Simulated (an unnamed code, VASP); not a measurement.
# Cross-check of Cs16Br15 (V_Br) between VASP and the unnamed code, part 2 of 2

Aim: how closely do two programs agree when they are given the same cell, functional and k mesh? The cell is taken from a series of runs on this material, whose earlier steps may have relaxed, scaled, displaced or heated it; both programs get it as it stands.

VASP 6.6.1 and the unnamed code.

So far. Step 2 (VASP: single point, PBE0 form with 33.6 % exact …): The run ends at a pressure of 0.33 GPa, with forces up to 0.062 eV/Å.

In doubt: a hybrid run on one k-point, which bears on gaps, levels and energies.

## (3) the unnamed code: single point, PBE0 form with 33.6 % exact exchange

Level of this step: the unnamed code beside VASP: Kohn-Sham DFT, plane waves, PBE0 form with 33.6 % exact exchange (unnamed code).

The unnamed code runs on its default PAW (the set named soft_2) files.

The same cell, functional and mesh now go to the unnamed code.

Input file input.yaml:

```yaml
crystal:
  checkpoint: "../qm1.relax.run"
  host: checkpoint
total_charge: -1
basis:
  ecutwfc: 420
  xc_grid: 2
hamiltonian:
  xc: { preset: pbe0, exx: 0.336 }
kpoints:
  mp_grid: { grid: [1, 1, 1] }
scf:
  occupations: { method: fixed }
  max_iter: 80
output:
  forces: true
  charged_corrections:
    epsilon: 2.98
    static_epsilon: 12.14
    defect_position: [0.375, 0.375, 0.375]
  eigenvalues: true
  eigenstates: { localisation: true }
  populations: true
checkpoint:
  read: "../qm1.relax.run"
  write: "../qm1.hyb.run"
  compress: false
  write_wavefunctions: false
  write_every: 100000
```

Command:

```console
$ dft run input.yaml --threads 4 --pin off --max-ram 9420MiB --backend cpu --events-out ev --progress --plain --runs-dir out
```

Numbers of over 12 decimals in the logs are rounded to 6 here.

The program printed:

```text
Warning: checkpoint.read: hamiltonian.xc differs: saved pbe, current {"exchange":"pbe","correlation":"pbe","exx":{"coeff":0.336,"omega":null}}; the SCF iterates under this deck's functional from the saved state
crystal.checkpoint: the structure is that of <dir>, a `relax` run, at its step 3: its result, under pbe at a charge of -1 e; 31 atoms read, 0 with a starting moment; this deck's functional is {"exchange":"pbe","correlation":"pbe","exx":{"coeff":0.336,"omega":null}}; crystal.structure_sha256 for this input is
Engine: dft, aarch64-unknown-linux-gnu
Pseudopotentials: kind: paw
Pseudopotential: Cs, paw, valence charge 9, recommended cutoff 420 eV (normal), Cs.paw
Pseudopotential: Br, paw, valence charge 7, recommended cutoff 420 eV (normal), Br.paw
Functional definition: unnamed
  parameter a_1 = 0.336
  exchange = (1 - a_1)*pbe_x + a_1*exact_x
  correlation = pbe_c
davidson cushion auto → on  (no smearing: the cushion is to keep the highest requested band from converging to the state above it; pin scf.eigensolver.cushion to override)
Crystal: 31 atoms, lattice volume = 1350.408 Å³
Basis set: ecut = 420 eV, 26469 PW (Γ), exchange–correlation on 180×180×180 points (8 copies of the dense FFT grid, shifted against one another)
Bands: 156, of which v1, the nominal top of the filled ones, is band 125 counted from 1 (124 counted from 0)
Symmetry: 1 space group operations
Space group: P1 (ITA 1), of the structure as read, at distance tolerance 1.1e-4 Å
k-points: 1
Non-local potential: Cs, projectors of the file, l = 0: 3, l = 1: 2, l = 2: 2, l = 3: 2
Non-local potential: Br, projectors of the file, l = 0: 2, l = 1: 2, l = 2: 2
PAW form: soft (Blöchl's): semilocal exchange-correlation on the pseudo side does not see the compensation charge
PAW frozen core: Cs, regenerated for the run's functional, and the local potential with it (the file was generated under x = pbe(κ = 0.804, μ = 0.219515), c = pbe(β = 0.066725))
PAW frozen core: Br, regenerated for the run's functional, and the local potential with it (the file was generated under x = pbe(κ = 0.804, μ = 0.219515), c = pbe(β = 0.066725))
PAW one-centre angular grid: Cs, 194 points (default); XC on 64 Gauss nodes
PAW one-centre angular grid: Br, 110 points (default); XC on 64 Gauss nodes
Initial density: read from a saved state, or passed on in memory by an earlier SCF of this step, an earlier step, the calling program or the single point that the run made first
Initial wavefunctions: pseudopotential atomic-orbital guess
Functional: x = pbe(κ = 0.804, μ = 0.219515), c = pbe(β = 0.066725), warm-up for x = 0.664 pbe(κ = 0.804, μ = 0.219515) + 0.336 exact, c = pbe(β = 0.066725)
iter 1 solved again at ethr=2.35e-6 eV; its pass at ethr=1.00e-1 eV (dr2=5.87e-3 eV) is discarded
SCF iter   1: F=—  HF=-132526.303218 eV  |F-HF|=—  |Δ(HF+E_count)|=         —  Δρ=1.27e-3  dr2=3.23e-2  ethr=2.35e-6  ⟨swp⟩=20.0  Hψ=1998  notcnv=10  reapply=1
eigensolver tolerance schedule calibrated: the retry pair's looser diagonalisation under-reported the residual by θ = 0.82 (0.18/decade); ethr = c·dr2/N_el runs at the constant in force after the calibration composes with the one it found (an armed cap, an earlier calibration), c = 3.2e-2
preconditioner: auto → none  [insulator: Δε(μ)=0.986 eV  Ē_g=9.718 eV  n_scr=180 (ndim 8)  ℏωp=13.9 eV  f_vac=0.000]
SCF iter   2: F=—  HF=-132526.290804 eV  |F-HF|=—  |Δ(HF+E_count)|=   1.24e-2  Δρ=2.06e-4  dr2=2.12e-3  ethr=2.35e-6  ⟨swp⟩=6.0  Hψ=508  notcnv=0
SCF iter   3: F=—  HF=-132526.290406 eV  |F-HF|=—  |Δ(HF+E_count)|=   3.99e-4  Δρ=1.06e-4  dr2=9.30e-4  ethr=2.72e-7  ⟨swp⟩=6.0  Hψ=559  notcnv=0
iter 4 solved again at ethr=2.49e-9 eV; its pass at ethr=1.19e-7 eV (dr2=1.95e-5 eV) is discarded
SCF iter   4: F=-132526.290199 eV  HF=-132526.290212 eV  |F-HF|=1.29e-5  |Δ(HF+E_count)|=   1.94e-4  Δρ=4.92e-5  dr2=1.94e-5  ethr=2.49e-9  ⟨swp⟩=7.0  Hψ=979  notcnv=0
SCF 1 stopped early in 4 iterations: F = -132526.290199 eV  dr2 = 1.94e-5
  greatest PAW one-centre occupation: 0.927 electrons in one spin orbital (limit 2), on the Cs atom at site 11 (counted from 0), in its partial waves of l = 0
Initial density: handed on by an earlier stage of this run
Initial wavefunctions: those handed on with the density
Functional: x = 0.664 pbe(κ = 0.804, μ = 0.219515) + 0.336 exact, c = pbe(β = 0.066725)
Exchange kernel: α = 0.3360, full range, Wigner–Seitz truncation, v(0) = 4235.3445 eV·Å³, q-mesh 1×1×1, nearest image of the exchange supercell L = 12.41 Å, pair-density grid 45×45×45, without the augmentation charges, whose exchange is taken in its separable form (sized by the pseudopotential files, 72×72×72 at the most)
Frozen-core exchange: fock
[...]
SCF iter   4: F=—  HF=-132650.587715 eV  |F-HF|=—  |Δ(HF+E_count)|=   7.31e-3  Δρ=1.07e-4  dr2=3.33e-3  ethr=7.75e-8  ⟨swp⟩=8.0  Hψ=703  notcnv=0
SCF iter   5: F=—  HF=-132650.596344 eV  |F-HF|=—  |Δ(HF+E_count)|=   8.63e-3  Δρ=1.80e-4  dr2=5.24e-3  ethr=7.75e-8  ⟨swp⟩=6.0  Hψ=595  notcnv=0
SCF iter   6: F=—  HF=-132650.597319 eV  |F-HF|=—  |Δ(HF+E_count)|=   9.75e-4  Δρ=1.18e-4  dr2=2.23e-3  ethr=7.75e-8  ⟨swp⟩=7.0  Hψ=570  notcnv=0
SCF iter   7: F=—  HF=-132650.596817 eV  |F-HF|=—  |Δ(HF+E_count)|=   5.02e-4  Δρ=5.10e-5  dr2=3.83e-4  ethr=7.75e-8  ⟨swp⟩=7.0  Hψ=596  notcnv=0
[...]
SCF iter   3: F=—  HF=-132650.603525 eV  |F-HF|=—  |Δ(HF+E_count)|=   2.94e-8  Δρ=4.73e-6  dr2=1.56e-7  ethr=4.65e-10  ⟨swp⟩=7.0  Hψ=424  notcnv=0  defer=4
SCF iter   4: F=—  HF=-132650.603525 eV  |F-HF|=—  |Δ(HF+E_count)|=   1.06e-8  Δρ=1.22e-6  dr2=2.99e-8  ethr=5.40e-11  ⟨swp⟩=9.0  Hψ=554  notcnv=0
SCF iter   5: F=-132650.603525 eV  HF=-132650.603525 eV  |F-HF|=3.17e-9  |Δ(HF+E_count)|=   7.97e-9  Δρ=5.71e-7  dr2=4.50e-9  ethr=9.78e-12  ⟨swp⟩=10.0  Hψ=468  notcnv=0
SCF 3 converged in 5 iterations: F = -132650.603525 eV  dr2 = 4.50e-9
  Residual-converged pass: ⟨swp⟩=3.0  Hψ=373  notcnv=0  max |occ|·‖R‖ = 1.6e-6 eV (tolerance 1.7e-6 eV)  dr2=4.63e-9  dr2_onsite=3.42e-10  max |Δocc| = 0.0e0
hybrid outer 2: dexx = +5.258e-6 eV, tail = 1.29e-7 eV, Δε = 2.41e-3 eV (about 5.90e-5 eV left of the loop's levels), ΔF = 3.11e-3 eV/Å (tail 5.11e-4)
the search or the solves at the SCF's close seem to have found levels that the self-consistency loop had missed (the run counts 3). By its estimate they hold under 1e-12 electrons; where the run keeps them, the occupations were computed again with them
WARN: the filled states extend beyond the cell (their overlap across the Brillouin zone is 0.385, against 0 in a metal and nearly 1 for localised states). With one k-point a hybrid's gap, moments and forces can then be wrong. Use a denser k-mesh, or a larger cell for a defect
hybrid SCF converged: 2 outer / 13 inner (+4 warm-up), last move |dexx| = 5.26e-6 eV, tail = 1.29e-7 eV
Stability not checked: this state was not tested for a lower state beside it, because the functional holds exact exchange (a hybrid, or Hartree-Fock), whose exchange loop this test does not read (fock_operator; see scf.lower_state_search)
Free energy (F): -132650.603528 eV
Frozen-core exchange: fock
Harris-Foulkes:  -132650.603528 eV  (|F-HF|=3.17e-9)
Internal energy: -132650.603528 eV  (E = F + TS)
E sigma→0 (E₀):  -132650.603528 eV
Fermi energy:    5.871007 eV
--- Per-component energies (eV) ---
  E_band       = -1646.479695
  E_kinetic    = 4282.522094
  E_local      = -7181.541623  (includes V_loc(G=0)·N_el)
  E_nonlocal   = 1531.034406
  E_hartree    = 2192.005746
  E_xc         = -4657.273811
  E_vxc        = -2506.507091  (∫ρ·V_xc dr)
  E_exx        = -753.698172  (= α·E_x^exact, valence–valence)
  E_paw        = -116249.708966  (= ΣΔE_a)
  E_vpaw       = -648.598854  (= ΣTr[D̂ρ^β])
  E_aug_tail   = -0.000024  (compensation charges beyond the density's cutoff)
  E_ewald      = -11803.516401
  E_core_change = -10.426773  (= ΣΔE_core)
  E_smearing   = -0.000000  (= −TS)
  E_closure    = -0.000005  (closes the sum)
  E_deformation_potential = -10.433924  (in the stress; not in F)
  Σ components = -132650.603528   (vs F -132650.603528, Δ=0.00e0)
--- Forces (eV/Å), atoms counted from 1 ---
  atom   1  Cs    -0.00013790     0.00087978     0.00132586
  atom   2  Cs     0.00875710     0.01264099     0.00978409
  atom   3  Br    -0.00333377     0.00090354    -0.00050713
  atom   4  Cs    -0.00030912    -0.00510488     0.00135483
  atom   5  Cs    -0.01048837    -0.00997990     0.01231444
  atom   6  Br     0.00050038    -0.00282212    -0.07277059
  atom   7  Br     0.00186591    -0.00236247     0.00148786
  atom   8  Cs    -0.00159449     0.00531182    -0.00391361
  atom   9  Cs    -0.00882208     0.01178307    -0.01065041
  atom  10  Br     0.00200166    -0.07432715    -0.00042028
  atom  11  Br    -0.00175800     0.00192062     0.00096144
  atom  12  Cs    -0.00918099     0.00794414     0.00679624
  atom  13  Cs    -0.00507481     0.00271097     0.00309093
  atom  14  Br     0.07514574     0.00101973    -0.00088184
  atom  15  Br    -0.00105433    -0.00013691     0.00341834
  atom  16  Cs    -0.00051968    -0.00446729    -0.00346188
  atom  17  Cs     0.00906700    -0.01174784    -0.01085150
  atom  18  Br    -0.07277825    -0.00142650     0.00221941
  atom  19  Br     0.00063259     0.00250210    -0.00085589
  atom  20  Cs     0.01164151    -0.00861369     0.00815772
  atom  21  Cs     0.00484939    -0.00109991     0.00163323
  atom  22  Br     0.00190566     0.07370867     0.00085541
  atom  23  Br     0.00189420    -0.00010818    -0.00216951
  atom  24  Cs     0.00693013     0.01108080    -0.01064043
  atom  25  Cs     0.00405038     0.00094498    -0.00208858
  atom  26  Br    -0.00005514     0.00204720     0.07404658
  atom  27  Br    -0.00246345     0.00005985     0.00018432
  atom  28  Cs    -0.01083943    -0.01192776    -0.00786374
  atom  29  Cs    -0.00063547    -0.00281109    -0.00150135
  atom  30  Br    -0.00010378     0.00148457    -0.00187816
  atom  31  Br    -0.00009580    -0.00002275     0.00281853
  max |Σ_I F_I| component: 1.56e-5 eV/Å
--- Charged-cell corrections in eV (Makov–Payne, q = -1.000 e, ε = 2.980 of the electrons, 12.140 with the ions) ---
  F (periodic)     = -132650.603528  (uncorrected; the corrections below are reported, never added to it)
  E_corr1          = +0.631331  (monopole, q²α_M/2εL)
  F Makov-Payne    = n/a  (the rows are of the electrons' constant alone; dft place-levels tells what screens the charge)
  no potential alignment in this run, which stands beside a crystal: run the host's input off dft write-host-input, and read the two finished runs by dft place-levels (neither reads a slab, a wire or a sheet, whose cell leaves a vacuum)
--- Band table (eV) ---
  k-point 0: bands = [... 121 lower, 0.6567, 0.6567, 0.6567, 5.8710, 7.9485, 8.1775, 8.1776, 8.4411, ... 27 higher]
--- Löwdin populations: 31 sites ---
  site symbol       q [e]
     0     Cs      8.2568
     1     Cs      8.3605
     2     Br      7.7142
     3     Cs      8.2568
     4     Cs      8.3603
     5     Br      7.7177
     6     Br      7.7201
     7     Cs      8.2568
     8     Cs      8.3604
     9     Br      7.7177
    10     Br      7.7201
    11     Cs      8.3626
    12     Cs      8.2568
    13     Br      7.7177
    14     Br      7.7201
    15     Cs      8.2569
    16     Cs      8.3609
    17     Br      7.7177
    18     Br      7.7201
    19     Cs      8.3620
    20     Cs      8.2567
    21     Br      7.7178
    22     Br      7.7201
    23     Cs      8.3617
    24     Cs      8.2567
    25     Br      7.7177
    26     Br      7.7201
    27     Cs      8.3617
    28     Cs      8.2567
    29     Br      7.7144
    30     Br      7.7032
  spilling = 0.005188 (of n_electrons = 250.000000)
```

The job ended after 84 s (4 threads of Arm Neoverse V1, shared host; peak memory 2.1 GiB).

## (4) Side by side

Known differences besides the potentials themselves: exact exchange at q = 0 is treated differently, which shows on coarse meshes; VASP keeps PBE cores, the unnamed code makes them for the functional; fixed occupations in the unnamed code, narrow Gaussian smearing in VASP; the cutoff is 420 eV in the unnamed code and 400 eV in VASP (PREC = Accurate, projectors in real space); VASP takes a coarser grid for exact exchange (PRECFOCK = Fast). Total energies have different zeros and are not compared.

The two programs side by side:

| quantity | unnamed code | VASP | difference |
| --- | --- | --- | --- |
| gap on the k mesh (eV) | 2.077 | 2.279 | -0.202 |

The largest component of a force difference here is 13 meV/Å. A gap on the mesh is an upper bound, since the band edges may lie between its points. The cell carries a charge of -1 e against a uniform background, so its pressure also hangs on how the neutralising background is counted, and in a defect's cell a gap may be the spacing between its levels.

## (5) What came out

| Item | Value |
| --- | --- |
| difference in gap on the k mesh (single point, PBE0 form with 33.6 % exact exchange) | -0.20 eV |

In words: The difference in gap on the k mesh is -0.20 eV (single point, PBE0 form with 33.6 % exact exchange), beyond the 0.08 eV picked in this series as the mark of a large difference. What causes the difference of the single point, PBE0 form with 33.6 % exact exchange pair stays open here. How closely two codes agree says nothing of how well the functional describes the real material.

[Lines on the potential files, build, host, timing and source positions are cut from VASP's logs without a mark.]

[Logs are printed without paths, hosts, clocks, repeated set-up lines and the standing remarks that a program may print on its own settings, such as how far it seeks lower states.]

[Hosts, paths, dates, database ids (printed as entryN), source tags and the programs' standing remarks are cut or masked in the printed files.]

[VASP runs that did not converge can be left out without a line of their own.]
